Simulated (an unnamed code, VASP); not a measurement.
# BN in two plane-wave programs, part 2 of 2

Wanted: the spread between two codes on one cell, functional and k mesh. The cell is taken from a series of runs on this material, whose earlier steps may have relaxed, scaled, displaced or heated it; both programs get it as it stands.

VASP 6.6.1 and the unnamed code.

So far: The starting structure; VASP: relaxation of cell and atoms, LDA; the unnamed code: relaxation of cell and atoms, LDA; Side by side.

**5. VASP: zone-centre phonons, LDA**

Level of this step: LDA; plane waves and PAW (B, N) (VASP).

Second derivatives magnify differences that forces hide, and they need a tight electronic threshold.

INCAR reads:

```
SYSTEM = BN
PREC = Accurate
ENCUT = 600
EDIFF = 1E-08
NELM = 120
ISMEAR = 0
SIGMA = 0.01
LREAL = .FALSE.
ALGO = Normal
GGA = CA
NBANDS = 10
LORBIT = 11
LWAVE = .FALSE.
LCHARG = .FALSE.
ISIF = 2
IBRION = 8
LEPSILON = .TRUE.
LASPH = .TRUE.
GGA_COMPAT = .FALSE.
EFERMI = MIDGAP
KPAR = 2
```

POSCAR reads:

```
BN
1.0
    0.0000000000      3.2774351242      2.1533154933
    1.2451253336      0.0000000000      2.1533154933
    1.2451253336      3.2774351242      0.0000000000
B N
1 1
Direct
    0.0001256928      0.0001256928      0.9998743072
    0.6665743072      0.6665743072      0.3334256928
```

KPOINTS reads:

```
Automatic mesh
0
Gamma
12 12 12
0 0 0
```

Potentials, in the order of the species: B and N (LDA family, release 64).

The run is started by

```bash
mpirun -np 2 vasp_std
```

Numbers of over 12 decimals in the logs are rounded to 6 here.

Output:

```text
[... set-up lines as in an earlier step ...]
 entering main loop
       N       E                     dE             d eps       ncg     rms          rms(c)
DAV:   1     0.140760842064E+02    0.14076E+02   -0.50656E+03  5648   0.840E+02
DAV:   2    -0.205717979012E+02   -0.34648E+02   -0.33184E+02  6788   0.165E+02
DAV:   3    -0.213291518765E+02   -0.75735E+00   -0.75583E+00  6820   0.228E+01
DAV:   4    -0.213312145161E+02   -0.20626E-02   -0.20625E-02  6362   0.140E+00
[...]
DAV:  11    -0.192892372647E+02   -0.28659E-05   -0.64056E-06  6424   0.184E-02    0.138E-02
DAV:  12    -0.192892369994E+02    0.26529E-06   -0.21251E-06  6246   0.976E-03    0.499E-04
DAV:  13    -0.192892370066E+02   -0.72189E-08   -0.44566E-08  6416   0.208E-03
   1 F= -.19289237E+02 E0= -.19289237E+02  d E =0.000000E+00
 Linear response reoptimize wavefunctions to high precision
DAV:   1    -0.192892370074E+02   -0.77648E-09   -0.90328E-10  6408   0.264E-04
DAV:   2    -0.192892370074E+02   -0.72760E-11   -0.52221E-12  3230   0.230E-05
 Linear response G [H, r] |phi>, progress :
  Direction:   1
[...]
RMM:  10    -0.242893105533E+00   -0.39546E-08   -0.51864E-10 14951   0.124E-05    0.457E-07
 first order change of Fermi-energy   0.72174E-04
 force on displaced ion       2 direction 2 :   0.000 -13.047   0.001
 Born effective charge ion    2 direction 2 :   0.000  -0.724  -0.000
 Linear response progress:
  Degree of freedom:   6/  6
       N       E                     dE             d eps       ncg     rms          rms(c)
RMM:   1    -0.234799226502E+00   -0.23480E+00    0.16188E-01 10926   0.350E+00
RMM:   2    -0.229931780476E+00    0.48674E-02   -0.29096E-03  8804   0.488E-01    0.283E-01
RMM:   3    -0.230731060677E+00   -0.79928E-03   -0.78211E-04  8288   0.218E-01    0.151E-01
RMM:   4    -0.233073994428E+00   -0.23429E-02   -0.76759E-04  8226   0.208E-01    0.260E-02
[...]
RMM:   9    -0.233137251311E+00    0.22354E-06   -0.19970E-09  9725   0.314E-05    0.454E-06
RMM:  10    -0.233137290041E+00   -0.38730E-07   -0.86975E-10  9616   0.132E-05    0.212E-06
RMM:  11    -0.233137289658E+00    0.38334E-09   -0.70619E-10  8665   0.103E-05    0.108E-07
 first order change of Fermi-energy  -0.31211E+01
 force on displaced ion       2 direction 3 :   0.000   0.000 -43.027
 Born effective charge ion    2 direction 3 :   0.000   0.000  -2.687
 Born effective charges drift removed
 Linear response finished
```

Hardware: 2 MPI ranks of Intel Xeon 6975P-C (Granite Rapids), shared host.

OUTCAR, selected parts (step 5):

```text
  Total        0.0614373     -0.0261727      0.0608282      0.0000000      0.0000000      0.0000000
  in kB        5.6008978     -2.3860207      5.5453702      0.0000000      0.0000000      0.0000000
  external PRESSURE =       2.9200824 kB  Pullay stress =       0.0000000 kB

 POSITION                                       TOTAL-FORCE (eV/Angst)
 -----------------------------------------------------------------------------------
      1.24513      3.27744      0.00054         0.000000      0.000000      0.000113
      1.24513      3.27744      2.87069         0.000000      0.000000     -0.000113
 -----------------------------------------------------------------------------------
    total drift:                                0.000002      0.000003     -0.000022

 MACROSCOPIC STATIC DIELECTRIC TENSOR (including local field effects in DFT)
 ------------------------------------------------------
           4.895938     0.000000     0.000000
           0.000000     2.738335     0.000000
           0.000000     0.000000     4.927549
 ------------------------------------------------------

 MACROSCOPIC STATIC DIELECTRIC TENSOR IONIC CONTRIBUTION
 ------------------------------------------------------
           1.734134     0.000000     0.000000
           0.000000     0.413768    -0.000000
           0.000000    -0.000000     1.729507
 ------------------------------------------------------

[... 1 part as in an earlier step ...]

[... 1 further part left out ...]
```

**6. The unnamed code: zone-centre phonons, LDA**

The same cell, functional (in two slightly different forms) and mesh now go to the unnamed code, which takes its cutoff from its data sets.

The cell is taken from a series of runs on this material, whose earlier steps may have relaxed, scaled, displaced or heated it; both programs get it as it stands.

input.yaml reads:

```yaml
crystal:
  lattice:
    - [0.0, 3.2774351242, 2.1533154933]
    - [1.2451253336, 0.0, 2.1533154933]
    - [1.2451253336, 3.2774351242, 0.0]
  atoms:
    - { symbol: B, position: [0.0001256928, 0.0001256928, 0.9998743072] }
    - { symbol: "N", position: [0.6665743072, 0.6665743072, 0.3334256928] }
kpoints:
  mp_grid: { grid: [12, 12, 12] }
hamiltonian:
  xc: lda
scf:
  occupations: { method: fixed }
output:
  eigenvalues: true
phonons:
  method: dfpt
  dielectric: true
  rigid_motions: translations
```

The run is started by

```bash
dft run input.yaml --threads 2 --pin off --max-ram 5120MiB --backend cpu --events-out ev --progress --plain --runs-dir out
```

Output:

```text
[...]
Crystal: 2 atoms, lattice volume = 17.575 Å³
Basis set: ecut = 420 eV, 333 PW (Γ), exchange–correlation on 60×60×60 points (8 copies of the dense FFT grid, shifted against one another)
Bands: 8, of which v1, the nominal top of the filled ones, is band 4 counted from 1 (3 counted from 0)
Symmetry: 4 space group operations
k-points: 868 of 1728 (irreducible under 1 space group operation, time reversal used)
[...]
optical modes at Γ + LO–TO along q̂ = [1.0000, 0.0000, 0.0000]:
      ω (cm⁻¹)  modes    IR ((D/Å)²/amu)
[...]
optical modes at Γ + LO–TO along q̂ = [0.0000, 1.0000, 0.0000]:
      ω (cm⁻¹)  modes    IR ((D/Å)²/amu)
[...]
1387.52      1            27.5073
  optical modes at Γ + LO–TO along q̂ = [0.0000, 0.0000, 1.0000]:
      ω (cm⁻¹)  modes    IR ((D/Å)²/amu)
        762.89      1             1.9678
       1387.52      1            27.5073
       1612.52      1            27.3925
[key lines of the parts left out:]
SCF converged after 7 iterations
Free energy (F): -526.343396 eV
Fermi energy:    4.860995 eV
```

Run time: 51 s. Hardware: 2 threads of Arm Neoverse V2, shared host.

**7. Differences**

The two programs side by side:

```csv
quantity,unnamed code,VASP,difference
ε∞ xx,4.88,4.90,-0.31 %
ε∞ yy,2.73,2.74,-0.17 %
ε∞ zz,4.91,4.93,-0.32 %
Born charge of B1 (mean of the diagonal) (e),2.04,2.04,0.00
Born charge of N2 (mean of the diagonal) (e),-2.04,-2.04,0.00
optical mode 1 (cm⁻¹),762.9,762.6,+0.04 %
optical mode 2 (cm⁻¹),1386.9,1385.0,+0.13 %
optical mode 3 (cm⁻¹),1387.5,1385.7,+0.13 %
```

Modes are paired by rising frequency, not by their patterns, so a pair may set unlike modes beside each other; they are those without the splitting of longitudinal modes.

**8. What came out**

| Property | Result |
| --- | --- |
| difference in edge c after relaxation, in the typed setting (relaxation of cell and atoms, LDA) | 0.52 % |
| r.m.s. difference of the optical zone-centre modes, each program's sorted by frequency (zone-centre phonons, LDA) | 1.5 cm⁻¹ |

**Reading.** The difference in edge c after relaxation, in the typed setting is 0.52 % (relaxation of cell and atoms, LDA), within the 1.2 % picked in this series as the mark of a large difference, as far as the stopping tolerances let one tell. Such differences can come from data sets, numerical settings and the points named under the comparisons, not from the functional's error against experiment.

[Lines on the potential files, build, host, timing and source positions are cut from VASP's logs without a mark.]

[Logs are printed without paths, hosts, clocks, repeated set-up lines and the standing remarks that a program may print on its own settings, such as how far it seeks lower states.]

[Hosts, paths, dates, database ids (printed as entryN), source tags and the programs' standing remarks are cut or masked in the printed files.]

[VASP runs that did not converge can be left out without a line of their own.]
